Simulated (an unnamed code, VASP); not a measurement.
# Cross-check of Cr3PdN between VASP and the unnamed code

One calculation is typed for both programs; each brings its own data sets. How far apart do they land? The cell is taken from a series of runs on this material, whose earlier steps may have relaxed, scaled, displaced or heated it; both programs get it as it stands.

Main program and level: unnamed code; plane waves, with VASP 6.6.1 beside it; PBEsol.

## (1) Set-up

It takes space group Pm-3m (No. 221, cubic). Conventional cell: a = 3.748 Å, b = 3.748 Å, c = 3.748 Å, α = 90.00°, β = 90.00°, γ = 90.00°. Nearest to Cr lie 2 N at 1.87 Å. Nearest to Pd lie 12 Cr at 2.65 Å. Nearest to N lie 6 Cr at 1.87 Å. Farther neighbours and most contacts between anions are not listed.

As a file:

```
Cr Pd N
1.0
     3.74766    0.00000    0.00000
     0.00000    3.74766    0.00000
     0.00000    0.00000    3.74766
Cr Pd N
3 1 1
Cartesian
  1.8738 0.0000 1.8738
  0.0000 1.8738 1.8738
  1.8738 1.8738 0.0000
  0.0000 0.0000 0.0000
  1.8738 1.8738 1.8738
```

## (2) VASP: zone-centre phonons, PBEsol

Second derivatives magnify differences that forces hide, and they need a tight electronic threshold.

Lines of VASP's logs that name or quote its potential files are left out.

Input file INCAR:

```
SYSTEM = Cr3PdN
PREC = Accurate
ENCUT = 600
EDIFF = 1E-08
NELM = 120
ISMEAR = 1
SIGMA = 0.2
LREAL = .FALSE.
ALGO = Normal
GGA = PS
NBANDS = 31
LASPH = .TRUE.
LORBIT = 11
LWAVE = .FALSE.
LCHARG = .FALSE.
ISIF = 2
IBRION = 8
GGA_COMPAT = .FALSE.
KPAR = 2
```

Input file POSCAR:

```
Cr3PdN
1.0
    3.7476645041      0.0000000000      0.0000000000
    0.0000000000      3.7476645041      0.0000000000
    0.0000000000      0.0000000000      3.7476645041
Cr Pd N
3 1 1
Direct
    0.5000000000      0.0000000000      0.5000000000
    0.0000000000      0.5000000000      0.5000000000
    0.5000000000      0.5000000000      0.0000000000
    0.0000000000      0.0000000000      0.0000000000
    0.5000000000      0.5000000000      0.5000000000
```

Input file KPOINTS:

```
Automatic mesh
0
Gamma
12 12 12
0 0 0
```

PAW data sets: Cr_pv, Pd and N (PBE family, release 64).

The run is started by

```bash
$ mpirun -np 2 vasp_std
```

Numbers of over 12 decimals in the logs are rounded to 6 here.

The program printed:

```text
[banner, memory and clock lines left out]
running    2 mpi-ranks, on    1 nodes
 distrk:  each k-point on    1 cores,    2 groups
 distr:  one band on    1 cores,    1 groups

 POSCAR found type information on POSCAR CrPdN
 POSCAR found :  3 types and       5 ions
|                                                                             |
|               ----> ADVICE to this user running VASP <----                  |
|                                                                             |
|     You enforced a specific xc type in the INCAR file but a different       |
|     [... a line on the potential file left out ...]
|     I HOPE YOU KNOW WHAT YOU ARE DOING!                                     |
|                                                                             |

 LDA part: xc-table for (Slater+PW92), standard interpolation
 POSCAR, INCAR and KPOINTS ok, starting setup
 FFT: planning ... GRIDC
 FFT: planning ... GRID_SOFT
 FFT: planning ... GRID
 WAVECAR not read
 entering main loop
       N       E                     dE             d eps       ncg     rms          rms(c)
DAV:   1     0.656400113324E+03    0.65640E+03   -0.30378E+04  5216   0.215E+03
DAV:   2     0.452301532757E+01   -0.65188E+03   -0.63487E+03  5236   0.594E+02
DAV:   3    -0.542471678617E+02   -0.58770E+02   -0.57299E+02  7378   0.172E+02
DAV:   4    -0.560677533755E+02   -0.18206E+01   -0.17714E+01  6039   0.287E+01
DAV:   5    -0.561087964817E+02   -0.41043E-01   -0.40968E-01  6456   0.440E+00    0.367E+01
DAV:   6    -0.490417705336E+02    0.70670E+01   -0.98204E+01  6614   0.803E+01    0.156E+01
DAV:   7    -0.486712026784E+02    0.37057E+00   -0.41796E+01  6510   0.582E+01    0.141E+01
DAV:   8    -0.467958653575E+02    0.18753E+01   -0.49412E+00  6066   0.202E+01    0.512E+00
DAV:   9    -0.466007604569E+02    0.19510E+00   -0.18604E+00  6417   0.980E+00    0.201E+00
DAV:  10    -0.465782743673E+02    0.22486E-01   -0.15189E-01  6103   0.376E+00    0.663E-01
DAV:  11    -0.465781920872E+02    0.82280E-04   -0.21760E-02  6714   0.796E-01    0.225E-01
DAV:  12    -0.465773089358E+02    0.88315E-03   -0.54569E-03  7003   0.481E-01    0.867E-02
DAV:  13    -0.465773430696E+02   -0.34134E-04   -0.40128E-04  5883   0.132E-01    0.532E-02
DAV:  14    -0.465773253659E+02    0.17704E-04   -0.10229E-04  7453   0.749E-02    0.712E-03
DAV:  15    -0.465773244849E+02    0.88096E-06   -0.68489E-06  6925   0.193E-02    0.304E-03
DAV:  16    -0.465773244411E+02    0.43888E-07   -0.86002E-07  6941   0.523E-03    0.144E-03
DAV:  17    -0.465773244386E+02    0.24238E-08   -0.12180E-07  5837   0.299E-03    0.607E-04
DAV:  18    -0.465773244257E+02    0.12907E-07   -0.63987E-08  5885   0.142E-03    0.146E-04
DAV:  19    -0.465773244256E+02    0.10277E-09   -0.35345E-09  3220   0.510E-04
   1 F= -.46577324E+02 E0= -.46577194E+02  d E =-.391569E-03
 Linear response reoptimize wavefunctions to high precision
DAV:   1    -0.465773244235E+02    0.21500E-08   -0.10049E-09  3297   0.173E-04
DAV:   2    -0.465773244234E+02    0.59117E-10   -0.21839E-10  3171   0.961E-05
 Linear response DOF=           4
 Linear response progress:
  Degree of freedom:   1/  4
       N       E                     dE             d eps       ncg     rms          rms(c)
RMM:   1    -0.696233631505E+00   -0.69623E+00   -0.34330E+01 22799   0.109E+02
RMM:   2    -0.784066347305E+00   -0.87833E-01   -0.12937E-01 30700   0.263E+00    0.185E-01
RMM:   3    -0.785624776032E+00   -0.15584E-02   -0.22099E-02 36801   0.755E-01    0.144E-01
RMM:   4    -0.785437676087E+00    0.18710E-03   -0.17663E-03 39178   0.242E-01    0.118E-01
RMM:   5    -0.785355225656E+00    0.82450E-04   -0.84614E-04 32192   0.191E-01    0.201E-01
RMM:   6    -0.784490994168E+00    0.86423E-03   -0.31585E-04 31140   0.145E-01    0.190E-02
RMM:   7    -0.784134250387E+00    0.35674E-03   -0.82462E-05 38530   0.470E-02    0.196E-02
RMM:   8    -0.784084772999E+00    0.49477E-04   -0.86582E-06 35667   0.208E-02    0.190E-02
RMM:   9    -0.784030820062E+00    0.53953E-04   -0.52626E-06 34150   0.136E-02    0.976E-03
RMM:  10    -0.783990216180E+00    0.40604E-04   -0.28653E-06 37929   0.916E-03    0.358E-03
RMM:  11    -0.783964931665E+00    0.25285E-04   -0.16683E-06 41516   0.435E-03    0.981E-04
RMM:  12    -0.783969011023E+00   -0.40794E-05    0.21920E-08 45127   0.164E-03    0.406E-04
RMM:  13    -0.783972394558E+00   -0.33835E-05   -0.28722E-07 43626   0.760E-04    0.220E-04
RMM:  14    -0.783973425824E+00   -0.10313E-05    0.62126E-09 38919   0.464E-04    0.620E-05
RMM:  15    -0.783973727334E+00   -0.30151E-06   -0.10408E-07 47099   0.265E-04    0.315E-05
RMM:  16    -0.783973642067E+00    0.85266E-07    0.45107E-08 43859   0.163E-04    0.132E-05
RMM:  17    -0.783973625575E+00    0.16492E-07   -0.61922E-08 45531   0.121E-04    0.530E-06
RMM:  18    -0.783973629540E+00   -0.39644E-08    0.11829E-08 41563   0.966E-05    0.241E-06
 first order change of Fermi-energy  -0.79487E-03
 force on displaced ion       1 direction 1 :  -1.829   0.000   0.000
 Linear response progress:
  Degree of freedom:   2/  4
       N       E                     dE             d eps       ncg     rms          rms(c)
RMM:   1    -0.714743843766E+00   -0.71474E+00   -0.36656E+01 13145   0.108E+02
RMM:   2    -0.804708523133E+00   -0.89965E-01   -0.13785E-01 18377   0.252E+00    0.210E-01
RMM:   3    -0.805474338441E+00   -0.76582E-03   -0.90506E-03 20841   0.539E-01    0.119E-01
RMM:   4    -0.805408172546E+00    0.66166E-04   -0.22665E-03 21715   0.332E-01    0.760E-02
RMM:   5    -0.805342299266E+00    0.65873E-04   -0.29090E-04 20499   0.109E-01    0.455E-02
RMM:   6    -0.805020181926E+00    0.32212E-03   -0.75930E-05 20529   0.582E-02    0.178E-02
RMM:   7    -0.804675186441E+00    0.34500E-03   -0.27873E-05 22183   0.326E-02    0.485E-03
RMM:   8    -0.804679873938E+00   -0.46875E-05   -0.78765E-06 21605   0.141E-02    0.288E-03
RMM:   9    -0.804696990030E+00   -0.17116E-04   -0.24395E-06 22516   0.609E-03    0.164E-03
RMM:  10    -0.804674938870E+00    0.22051E-04   -0.12928E-06 22566   0.358E-03    0.525E-04
RMM:  11    -0.804676057530E+00   -0.11187E-05   -0.81559E-07 23562   0.170E-03    0.197E-04
RMM:  12    -0.804676625438E+00   -0.56791E-06   -0.61466E-07 26007   0.828E-04    0.102E-04
RMM:  13    -0.804677479883E+00   -0.85444E-06   -0.38105E-07 25040   0.448E-04    0.679E-05
RMM:  14    -0.804678434466E+00   -0.95458E-06   -0.26815E-07 22963   0.319E-04    0.233E-05
RMM:  15    -0.804678751609E+00   -0.31714E-06   -0.12804E-07 24186   0.236E-04    0.115E-05
RMM:  16    -0.804678785715E+00   -0.34106E-07   -0.15577E-07 27193   0.175E-04    0.689E-06
RMM:  17    -0.804678808276E+00   -0.22561E-07   -0.72928E-08 22410   0.141E-04    0.396E-06
RMM:  18    -0.804678759696E+00    0.48580E-07   -0.11929E-07 22098   0.117E-04    0.580E-06
RMM:  19    -0.804678775443E+00   -0.15747E-07   -0.48142E-08 25377   0.971E-05    0.578E-06
RMM:  20    -0.804678722849E+00    0.52594E-07   -0.41569E-08 22047   0.855E-05    0.139E-05
RMM:  21    -0.804678791017E+00   -0.68167E-07   -0.47629E-08 21648   0.761E-05    0.811E-06
RMM:  22    -0.804678818586E+00   -0.27570E-07   -0.48125E-08 21763   0.667E-05    0.699E-06
RMM:  23    -0.804678816452E+00    0.21348E-08   -0.18766E-08 15130   0.596E-05    0.785E-06
 first order change of Fermi-energy  -0.70179E-03
 force on displaced ion       1 direction 2 :  -0.000 -26.247   0.000
 Linear response progress:
  Degree of freedom:   3/  4
       N       E                     dE             d eps       ncg     rms          rms(c)
RMM:   1    -0.255953503674E+00   -0.25595E+00   -0.22627E-01 22216   0.256E+00
RMM:   2    -0.255268260773E+00    0.68524E-03   -0.10910E-02 18893   0.503E-01    0.128E-01
RMM:   3    -0.255310932038E+00   -0.42671E-04   -0.87822E-04 18703   0.152E-01    0.823E-02
RMM:   4    -0.255904968001E+00   -0.59404E-03   -0.10834E-03 19446   0.169E-01    0.209E-01
RMM:   5    -0.255798604201E+00    0.10636E-03   -0.39756E-04 17458   0.122E-01    0.172E-02
RMM:   6    -0.255732917894E+00    0.65686E-04   -0.59532E-05 20699   0.319E-02    0.105E-02
RMM:   7    -0.255708380014E+00    0.24538E-04   -0.84970E-06 20072   0.142E-02    0.700E-03
RMM:   8    -0.255680350335E+00    0.28030E-04   -0.46718E-06 18523   0.124E-02    0.448E-03
RMM:   9    -0.255683738928E+00   -0.33886E-05   -0.78519E-07 21407   0.475E-03    0.715E-04
RMM:  10    -0.255680725550E+00    0.30134E-05   -0.22915E-07 21379   0.207E-03    0.517E-04
RMM:  11    -0.255676273897E+00    0.44517E-05   -0.96440E-08 22688   0.698E-04    0.247E-04
RMM:  12    -0.255674447057E+00    0.18268E-05   -0.19775E-08 22826   0.299E-04    0.946E-05
RMM:  13    -0.255673546052E+00    0.90100E-06   -0.49295E-09 23273   0.141E-04    0.285E-05
RMM:  14    -0.255673407521E+00    0.13853E-06   -0.50983E-09 25383   0.598E-05    0.112E-05
RMM:  15    -0.255673472365E+00   -0.64843E-07    0.11956E-09 24516   0.342E-05    0.383E-06
RMM:  16    -0.255673485513E+00   -0.13149E-07   -0.18620E-09 24944   0.264E-05    0.682E-07
RMM:  17    -0.255673488771E+00   -0.32574E-08   -0.76283E-11 22118   0.231E-05    0.546E-07
 first order change of Fermi-energy  -0.18149E-03
 force on displaced ion       4 direction 1 :  -9.308   0.000  -0.000
 Linear response progress:
  Degree of freedom:   4/  4
       N       E                     dE             d eps       ncg     rms          rms(c)
RMM:   1    -0.257455219441E+00   -0.25746E+00    0.15082E-01 22507   0.335E+00
RMM:   2    -0.240361138923E+00    0.17094E-01   -0.31140E-02 19616   0.835E-01    0.179E-01
RMM:   3    -0.241682681876E+00   -0.13215E-02   -0.53790E-03 21151   0.297E-01    0.913E-02
RMM:   4    -0.243092679573E+00   -0.14100E-02   -0.96234E-04 19697   0.140E-01    0.584E-02
RMM:   5    -0.243137717343E+00   -0.45038E-04   -0.12621E-04 17784   0.721E-02    0.490E-02
RMM:   6    -0.243262216670E+00   -0.12450E-03   -0.32773E-05 18598   0.395E-02    0.921E-03
RMM:   7    -0.243315973578E+00   -0.53757E-04   -0.14126E-05 22449   0.160E-02    0.331E-03
RMM:   8    -0.243318820265E+00   -0.28467E-05   -0.17004E-06 20706   0.625E-03    0.185E-03
RMM:   9    -0.243317017948E+00    0.18023E-05   -0.28210E-07 21577   0.345E-03    0.502E-04
RMM:  10    -0.243314880020E+00    0.21379E-05   -0.45615E-08 24072   0.131E-03    0.183E-04
RMM:  11    -0.243316137603E+00   -0.12576E-05   -0.55348E-08 24898   0.423E-04    0.934E-05
RMM:  12    -0.243316346727E+00   -0.20912E-06    0.46640E-08 25536   0.146E-04    0.262E-05
RMM:  13    -0.243316392195E+00   -0.45468E-07   -0.54512E-09 24256   0.614E-05    0.131E-05
RMM:  14    -0.243316446000E+00   -0.53805E-07    0.47694E-09 25262   0.343E-05    0.394E-06
RMM:  15    -0.243316432770E+00    0.13230E-07    0.15238E-08 25531   0.226E-05    0.194E-06
RMM:  16    -0.243316432943E+00   -0.17247E-09    0.36786E-10 22770   0.188E-05    0.526E-07
 first order change of Fermi-energy  -0.16888E-03
 force on displaced ion       5 direction 1 : -21.121   0.000  -0.000
 Linear response finished
```

(Part 1 of 3 ends here.)

[Lines on the potential files, build, host, timing and source positions are cut from VASP's logs without a mark.]

[Logs are printed without paths, hosts, clocks, repeated set-up lines and the standing remarks that a program may print on its own settings, such as how far it seeks lower states.]

[Hosts, paths, dates, database ids (printed as entryN), source tags and the programs' standing remarks are cut or masked in the printed files.]

[VASP runs that did not converge can be left out without a line of their own.]
